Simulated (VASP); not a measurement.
# Settings for WS₂: band structure

WS₂, sheet, 3 atoms in the cell. LDA; PAW potentials S, W_sv (LDA set). VASP 6.6.1.

Wanted: band energies at the path's corners within 0.006 eV; smallest gap over path and mesh within 0.003 eV.

What the run is for: bands; Accuracy asked: tight; Route: KPOINTS_OPT.

Band energies at the path's corners: counted from the valence top.

POSCAR:
```
WS2
1.0
    3.1580000000      0.0000000000      0.0000000000
   -1.5790000000     -2.7349082252      0.0000000000
    0.0000000000      0.0000000000    -19.1303570000
S W
2 1
Direct
    0.0000000000      0.0000000000      0.4181835185
    1.0000000000      1.0000000000      0.5818164815
    0.6666666667      0.3333333333      0.5009826354
```

The series start from Plane-wave cutoff (eV): 300; k-point mesh: 7 × 7 × 1; k points a path segment: 12; Electronic threshold (eV): 1e-6; Precision mode (PREC): Accurate; Bands in all (NBANDS): 26; Highest l that the mixer handles (LMAXMIX): 4. Each series keeps the choices made before it, and each single choice may use up half of a tolerance.

## Plane-wave cutoff (eV)

| Plane-wave cutoff (eV) | Band energies at the path's corners, largest deviation (eV) | Smallest gap over path and mesh (eV) | Time (s) |
|---|---|---|---|
| 210 | 0.0306 | 1.8915 | 27 |
| 260 | 0.0114 | 1.8910 | 60 |
| 300 | 0.0049 | 1.8901 | 61 |
| 340 | 0.0015 | 1.8899 | 84 |
| 420 | 0.0001 | 1.8901 | 96 |
| 520 (reference) | 0.0000 | 1.8901 | 106 |

Chosen: 340, the loosest value from which every tighter one stays within half of the tolerance.

## k-point mesh

| k-point mesh | Band energies at the path's corners, largest deviation (eV) | Smallest gap over path and mesh (eV) | Time (s) |
|---|---|---|---|
| 3 × 3 × 1 | 0.0847 | 1.8573 | 57 |
| 4 × 4 × 1 | 0.0162 | 1.8925 | 63 |
| 5 × 5 × 1 | 0.0031 | 1.8888 | 71 |
| 7 × 7 × 1 | 0.0007 | 1.8899 | 84 |
| 8 × 8 × 1 | 0.0002 | 1.8892 | 74 |
| 10 × 10 × 1 (reference) | 0.0000 | 1.8893 | 82 |

Chosen: 7 × 7 × 1.

## Electronic threshold (eV)

| Electronic threshold (eV) | Band energies at the path's corners, largest deviation (eV) | Smallest gap over path and mesh (eV) | Time (s) |
|---|---|---|---|
| 0.0001 | 0.0044 | 1.8895 | 26 |
| 1e-5 | 0.0001 | 1.8900 | 33 |
| 1e-6 | 0.0000 | 1.8900 | 39 |
| 1e-7 (reference) | 0.0000 | 1.8900 | 45 |

Chosen: 1e-5.

## Precision mode (PREC)

| Precision mode (PREC) | Band energies at the path's corners, largest deviation (eV) | Smallest gap over path and mesh (eV) | Time (s) |
|---|---|---|---|
| SingleN | 0.0002 | 1.8898 | 15 |
| Normal | 0.0001 | 1.8899 | 16 |
| Accurate (reference) | 0.0000 | 1.8900 | 33 |

Chosen: SingleN.

## Bands in all (NBANDS)

| Bands in all (NBANDS) | Band energies at the path's corners, largest deviation (eV) | Smallest gap over path and mesh (eV) | Time (s) |
|---|---|---|---|
| 15 | 0.0665 | 1.8899 | 10 |
| 16 | 0.0186 | 1.8899 | 10 |
| 17 | 0.0001 | 1.8898 | 11 |
| 19 | 0.0001 | 1.8898 | 12 |
| 26 | 0.0001 | 1.8898 | 15 |
| 36 (reference) | 0.0000 | 1.8898 | 20 |

Chosen: 17.

## Highest l that the mixer handles (LMAXMIX)

| Highest l that the mixer handles (LMAXMIX) | Band energies at the path's corners, largest deviation (eV) | Smallest gap over path and mesh (eV) | Time (s) |
|---|---|---|---|
| 4 | 0.0000 | 1.8898 | 11 |
| 2 | 0.0001 | 1.8898 | 12 |
| 6 | 0.0000 | 1.8898 | 13 |

Chosen: 4; no other choice that stays within half of the tolerance saves 30 % of the time.

Also changed on the way, by series that aren't shown: k points a path segment: 5.

## All choices together

| Input | Band energies at the path's corners, largest deviation (eV) | Smallest gap over path and mesh (eV) | Time (s) |
|---|---|---|---|
| the program's defaults (naive) | 0.0145 | 1.8878 | 14 |
| chosen settings | 0.0020 | 1.8898 | 11 |
| reference settings throughout | 0.0000 | 1.8895 | 374 |

The tolerance is met.

## The input

INCAR:
```
GGA      = CA             # functional
LDIPOL   = True         
IDIPOL   = 3            
DIPOL    = 0.5 0.5 0.500
ISMEAR   = 0              # smearing method
SIGMA    = 0.03           # smearing width, eV
LWAVE    = False          # write WAVECAR
LCHARG   = False          # write CHGCAR
NBANDS   = 17             # bands
PREC     = SingleN        # precision mode
LASPH    = True           # aspherical terms in the spheres
LREAL    = False          # projectors in reciprocal space
ALGO     = Normal         # electronic algorithm
EDIFF    = 1E-5           # SCF threshold, eV
NELM     = 120            # most SCF steps
GGA_COMPAT= False        
ENCUT    = 340            # plane-wave cutoff, eV
EFERMI   = MIDGAP       
LMAXMIX  = 4              # l up to which the mixer works
NELMDL   = -8            
```

KPOINTS:
```
Automatic mesh
0
Gamma
  7 7 1
  0 0 0
```

KPOINTS_OPT:
```
path GMKGALHA,LM,KH
5
line-mode
reciprocal
 0.0000000000  0.0000000000  0.0000000000  G
 0.5000000000  0.0000000000  0.0000000000  M

 0.5000000000  0.0000000000  0.0000000000  M
 0.3333333333  0.3333333333  0.0000000000  K

 0.3333333333  0.3333333333  0.0000000000  K
 0.0000000000  0.0000000000  0.0000000000  G

 0.0000000000  0.0000000000  0.0000000000  G
 0.0000000000  0.0000000000  0.5000000000  A

 0.0000000000  0.0000000000  0.5000000000  A
 0.5000000000  0.0000000000  0.5000000000  L

 0.5000000000  0.0000000000  0.5000000000  L
 0.3333333333  0.3333333333  0.5000000000  H

 0.3333333333  0.3333333333  0.5000000000  H
 0.0000000000  0.0000000000  0.5000000000  A

 0.5000000000  0.0000000000  0.5000000000  L
 0.5000000000  0.0000000000  0.0000000000  M

 0.3333333333  0.3333333333  0.0000000000  K
 0.3333333333  0.3333333333  0.5000000000  H
```

Commands:
```
cat potpaw_LDA.64/S/POTCAR potpaw_LDA.64/W_sv/POTCAR > POTCAR
mpirun -np 1 vasp_std > vasp.out
```

Limits: LDA gaps are mostly well below measured ones; spin-orbit coupling is off, though it shifts bands of the heavy elements by a tenth of an eV or more.

The chosen input took VASP 6.6.1 11 s on 1 core (Intel Xeon 6975P-C (Granite Rapids)), a shared host.

## An input that fails: fixed density asked without a density file

VASP's message: ERROR: charge density could not be read from file CHGCAR for ICHARG>10.

Changes against the starting input:
```
- NELM = 120
+ NELM = 82
+ ICHARG = 11
```
